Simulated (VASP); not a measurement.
# RbCl: thermal expansion, part 5 of 5

How fast does RbCl expand on heating, by the quasi-harmonic approximation? The start is a cell from a database of measured crystal structures.

VASP 6.6.1; PBEsol; plane waves and PAW (Rb_sv, Cl).

So far. Step 10 (Static energy at fixed volume, volume scale 0.98): Little changed from the start: no atom moved by 0.005 Å and no cell edge by 0.1 %.

The database entry behind the starting cell differs from later determinations by our own check (about 0.5 % short), so it need not match the best structure at ambient conditions.

## (16) Force constants in the supercell, volume scale 1.08

System of this step: RbCl. The cell holds 54 atoms: 27 Rb and 27 Cl. Cell: a = 14.251 Å, b = 14.251 Å, c = 14.251 Å, α = 60.0°, β = 60.0°, γ = 60.0°. It derives from RbCl, repeated 3×3×3.

INCAR

```
SYSTEM = RbCl
PREC = Accurate
ENCUT = 400
EDIFF = 1E-07
NELM = 100
ISMEAR = 0
SIGMA = 0.05
LREAL = .FALSE.
ALGO = Normal
GGA = PS
NBANDS = 264
LWAVE = .FALSE.
LCHARG = .FALSE.
KPAR = 4
IBRION = 6
NSW = 1
NFREE = 2
POTIM = 0.015
ISIF = 0
ADDGRID = .TRUE.
```

POSCAR

```
RbCl
1.0
    0.0000000000     10.0772302491     10.0772302491
   10.0772302491      0.0000000000     10.0772302491
   10.0772302491     10.0772302491      0.0000000000
Rb Cl
27 27
Direct
    0.0000000000      0.0000000000      0.0000000000
    0.0000000000      0.0000000000      0.3333333333
    0.0000000000      0.0000000000      0.6666666667
    0.0000000000      0.3333333333      0.0000000000
    0.0000000000      0.3333333333      0.3333333333
    0.0000000000      0.3333333333      0.6666666667
    0.0000000000      0.6666666667      0.0000000000
    0.0000000000      0.6666666667      0.3333333333
    0.0000000000      0.6666666667      0.6666666667
    0.3333333333      0.0000000000      0.0000000000
    0.3333333333      0.0000000000      0.3333333333
    0.3333333333      0.0000000000      0.6666666667
    0.3333333333      0.3333333333      0.0000000000
    0.3333333333      0.3333333333      0.3333333333
    0.3333333333      0.3333333333      0.6666666667
    0.3333333333      0.6666666667      0.0000000000
    0.3333333333      0.6666666667      0.3333333333
    0.3333333333      0.6666666667      0.6666666667
    0.6666666667      0.0000000000      0.0000000000
    0.6666666667      0.0000000000      0.3333333333
    0.6666666667      0.0000000000      0.6666666667
    0.6666666667      0.3333333333      0.0000000000
    0.6666666667      0.3333333333      0.3333333333
    0.6666666667      0.3333333333      0.6666666667
    0.6666666667      0.6666666667      0.0000000000
    0.6666666667      0.6666666667      0.3333333333
    0.6666666667      0.6666666667      0.6666666667
    0.1666666667      0.1666666667      0.1666666667
    0.1666666667      0.1666666667      0.5000000000
    0.1666666667      0.1666666667      0.8333333333
    0.1666666667      0.5000000000      0.1666666667
    0.1666666667      0.5000000000      0.5000000000
    0.1666666667      0.5000000000      0.8333333333
    0.1666666667      0.8333333333      0.1666666667
    0.1666666667      0.8333333333      0.5000000000
    0.1666666667      0.8333333333      0.8333333333
    0.5000000000      0.1666666667      0.1666666667
    0.5000000000      0.1666666667      0.5000000000
    0.5000000000      0.1666666667      0.8333333333
    0.5000000000      0.5000000000      0.1666666667
    0.5000000000      0.5000000000      0.5000000000
    0.5000000000      0.5000000000      0.8333333333
    0.5000000000      0.8333333333      0.1666666667
    0.5000000000      0.8333333333      0.5000000000
    0.5000000000      0.8333333333      0.8333333333
    0.8333333333      0.1666666667      0.1666666667
    0.8333333333      0.1666666667      0.5000000000
    0.8333333333      0.1666666667      0.8333333333
    0.8333333333      0.5000000000      0.1666666667
    0.8333333333      0.5000000000      0.5000000000
    0.8333333333      0.5000000000      0.8333333333
    0.8333333333      0.8333333333      0.1666666667
    0.8333333333      0.8333333333      0.5000000000
    0.8333333333      0.8333333333      0.8333333333
```

KPOINTS

```
Automatic mesh
0
Gamma
2 2 2
0 0 0
```

The projector-augmented-wave data sets are Rb_sv and Cl (PBE family, release 64).

On the command line:

```sh
mpirun -np 12 vasp_std
```

What it wrote:

```text
[... set-up lines as in an earlier step ...]
 entering main loop
       N       E                     dE             d eps       ncg     rms          rms(c)
DAV:   1     0.302389182972E+04    0.30239E+04   -0.16186E+05  1584   0.114E+03
DAV:   2     0.143931701329E+03   -0.28800E+04   -0.28005E+04  2052   0.267E+02
DAV:   3    -0.184029713711E+03   -0.32796E+03   -0.32693E+03  1908   0.901E+01
DAV:   4    -0.194007101209E+03   -0.99774E+01   -0.99592E+01  2097   0.171E+01
[...]
DAV:  14    -0.185663994526E+03   -0.22886E-05   -0.11028E-05  1911   0.504E-03    0.452E-03
DAV:  15    -0.185663994063E+03    0.46349E-06   -0.58584E-07  1755   0.108E-03    0.239E-03
DAV:  16    -0.185663993977E+03    0.86035E-07   -0.50229E-07  1470   0.111E-03
   1 F= -.18566399E+03 E0= -.18566399E+03  d E =-.282516E-13
[...]
2 F= -.18566385E+03 E0= -.18566385E+03  d E =-.259264E-13
[...]
3 F= -.18566385E+03 E0= -.18566385E+03  d E =-.270985E-13
[...]
4 F= -.18566386E+03 E0= -.18566386E+03  d E =-.266665E-13
[...]
5 F= -.18566385E+03 E0= -.18566385E+03  d E =-.265498E-13
 Finite differences progress:
  Degree of freedom:   2/  2
  Displacement:        2/  2
  Total:               4/  4
```

Run time: 23 min. Hardware: 12 MPI ranks of Intel Xeon 6975P-C (Granite Rapids), shared host; peak memory 23 GiB.

Parts of OUTCAR (step 16):

```text
 POSITION                                       TOTAL-FORCE (eV/Angst)
 -----------------------------------------------------------------------------------
      0.00000      0.00000      0.00000         0.000124      0.000530      0.000530
      3.35908      3.35908      0.00000        -0.002054     -0.000000      0.000011
      6.71815      6.71815      0.00000         0.000127      0.000527     -0.000527
      3.35908      0.00000      3.35908        -0.002054      0.000011     -0.000000
      6.71815      3.35908      3.35908        -0.003917     -0.000000     -0.000000
     10.07723      6.71815      3.35908         0.000405      0.000634     -0.000000
      6.71815      0.00000      6.71815         0.000127     -0.000527      0.000527
     10.07723      3.35908      6.71815         0.000405     -0.000000      0.000634
     13.43631      6.71815      6.71815        -0.000017     -0.000001     -0.000001
      0.00000      3.35908      3.35908        -0.004438     -0.000000     -0.000000
      3.35908      6.71815      3.35908        -0.002054     -0.000011      0.000000
      6.71815     10.07723      3.35908         0.000409      0.000638     -0.000000
      3.35908      3.35908      6.71815        -0.002054      0.000000     -0.000011
      6.71815      6.71815      6.71815         0.000127      0.000527      0.000527
[...]
-----------------------------------------------------------------------------------
    total drift:                                0.000068      0.000001     -0.000004

  FREE ENERGIE OF THE ION-ELECTRON SYSTEM (eV)
  ---------------------------------------------------
  free  energy   TOTEN  =      -185.6638547540 eV

  energy  without entropy=     -185.6638547540  energy(sigma->0) =     -185.66385475

[... 1 part as in an earlier step ...]

[... 2 further parts left out ...]
[key lines of the parts left out:]
E-fermi :  -1.9068
```

## (17) The series together

Times are for 12 MPI ranks of Intel Xeon 6975P-C (Granite Rapids), shared host. Results by setting:

```csv
no.,volume scale,free energy 300 (meV/atom),zero point energy (meV/atom),highest frequency (cm⁻¹),time,memory (GiB)
1,0.98,-67.98,17.47,155.8,21 min,19
2,1,-70.66,16.83,152.1,28 min,22
3,1.02,-73.32,16.21,148.2,22 min,22
4,1.04,-76.16,15.59,144.7,23 min,22
5,1.06,-78.78,15.04,141.6,23 min,23
6,1.08,-81.33,14.52,138.7,23 min,23
```

The runs together. The vibrational free energy by temperature; values in meV/atom:

```csv
temperature (K),0.98,1,1.02,1.04,1.06,1.08
0,17.5,16.8,16.2,15.6,15.0,14.5
40,16.6,15.9,15.3,14.6,14.0,13.4
80,11.7,10.8,9.93,9.01,8.18,7.37
120,2.77,1.59,0.416,-0.823,-1.96,-3.05
160,-9.27,-10.8,-12.3,-13.8,-15.3,-16.7
200,-23.7,-25.6,-27.4,-29.3,-31.1,-32.8
240,-40.2,-42.4,-44.5,-46.8,-48.9,-51.0
280,-58.4,-60.9,-63.3,-66.0,-68.5,-70.8
320,-77.9,-80.8,-83.6,-86.7,-89.4,-92.2
360,-98.8,-102,-105,-109,-112,-115
400,-121,-124,-128,-132,-135,-138
440,-144,-148,-152,-156,-160,-163
480,-168,-172,-176,-181,-185,-189
520,-193,-197,-202,-207,-211,-215
```

## (18) Thermal expansion

This step: quasi-harmonic approximation, PBEsol, no electronic free energy; plane waves and PAW (VASP 6.6.1).

At each temperature the sum of static and vibrational free energy is fitted against volume; its minimum is the volume at that temperature.

This step runs nothing: it gathers the runs above.

This step gave:

| Quantity | Value |
| --- | --- |
| volume expansion 300 | 144.4 1e-6/K |
| volume 300 | 36.61 Å³/atom |
| bulk modulus 300 | 13.58 GPa |
| heat capacity p 300 | 26.45 J/K/mol of atoms |
| static volume | 35.13 Å³/atom |

Table of volume by temperature:

```csv
temperature (K),volume (Å³/atom)
0,35.4
20,35.4
40,35.5
60,35.5
80,35.6
100,35.7
120,35.7
140,35.8
160,35.9
180,36.0
200,36.1
220,36.2
240,36.3
260,36.4
280,36.5
300,36.6
320,36.7
340,36.8
360,36.9
```

The volume expansion coefficient by temperature:

```csv
temperature (K),volume expansion coefficient (1e-6/K)
40,53.2
60,80.2
80,98.4
100,110
120,117
140,122
160,126
180,130
200,133
220,135
240,138
260,140
280,142
300,144
320,147
340,149
360,150
```

The isothermal bulk modulus by temperature:

```csv
temperature (K),isothermal bulk modulus (GPa)
0,16.1
20,16.1
40,16.0
60,15.8
80,15.7
100,15.5
120,15.3
140,15.1
160,14.9
180,14.7
200,14.5
220,14.3
240,14.2
260,14.0
280,13.8
300,13.6
320,13.4
340,13.2
360,13.0
```

Heat capacity against temperature; values in J/K/mol of atoms:

```csv
temperature (K),Cp,Cv
0,0,0
20,3.89,3.89
40,12.0,11.9
60,17.3,17.2
80,20.3,20.0
100,22.0,21.6
120,23.1,22.6
140,23.9,23.2
160,24.4,23.6
180,24.8,23.9
200,25.2,24.1
220,25.5,24.2
240,25.8,24.4
260,26.0,24.4
280,26.2,24.5
300,26.4,24.6
320,26.7,24.6
340,26.9,24.7
360,27.0,24.7
```

## (19) What came out

```yaml
volume_expansion_at_300_k: 144 1e-6/K
volume_at_300_k: 36.6 Å³/atom
bulk_modulus_at_300_k: 13.6 GPa
heat_capacity_at_constant_pressure_300_k: 26.4 J/K/mol of atoms
```

In words: The volume grows by 144 millionths per kelvin at 300 K, and lies 4.2 % above the static minimum there. The vibrational free energies scatter by 0.06 meV/atom about their fit near 300 K. A fit linear in ln V would give 140 millionths per kelvin and 13.9 GPa at 300 K, which shows how far the choice of fit matters. Phonon-phonon terms beyond the change with volume are left out, and the supercell is small, so the curves are least sure at high temperature.

[Lines on the potential files, build, host, timing and source positions are cut from VASP's logs without a mark.]

[Logs are printed without paths, hosts, clocks, repeated set-up lines and the standing remarks that a program may print on its own settings, such as how far it seeks lower states.]

[Hosts, paths, dates, database ids (printed as entryN), source tags and the programs' standing remarks are cut or masked in the printed files.]

[In band tables of VASP the shares of atoms and orbitals are scaled to a sum of 1 inside the atoms' spheres.]
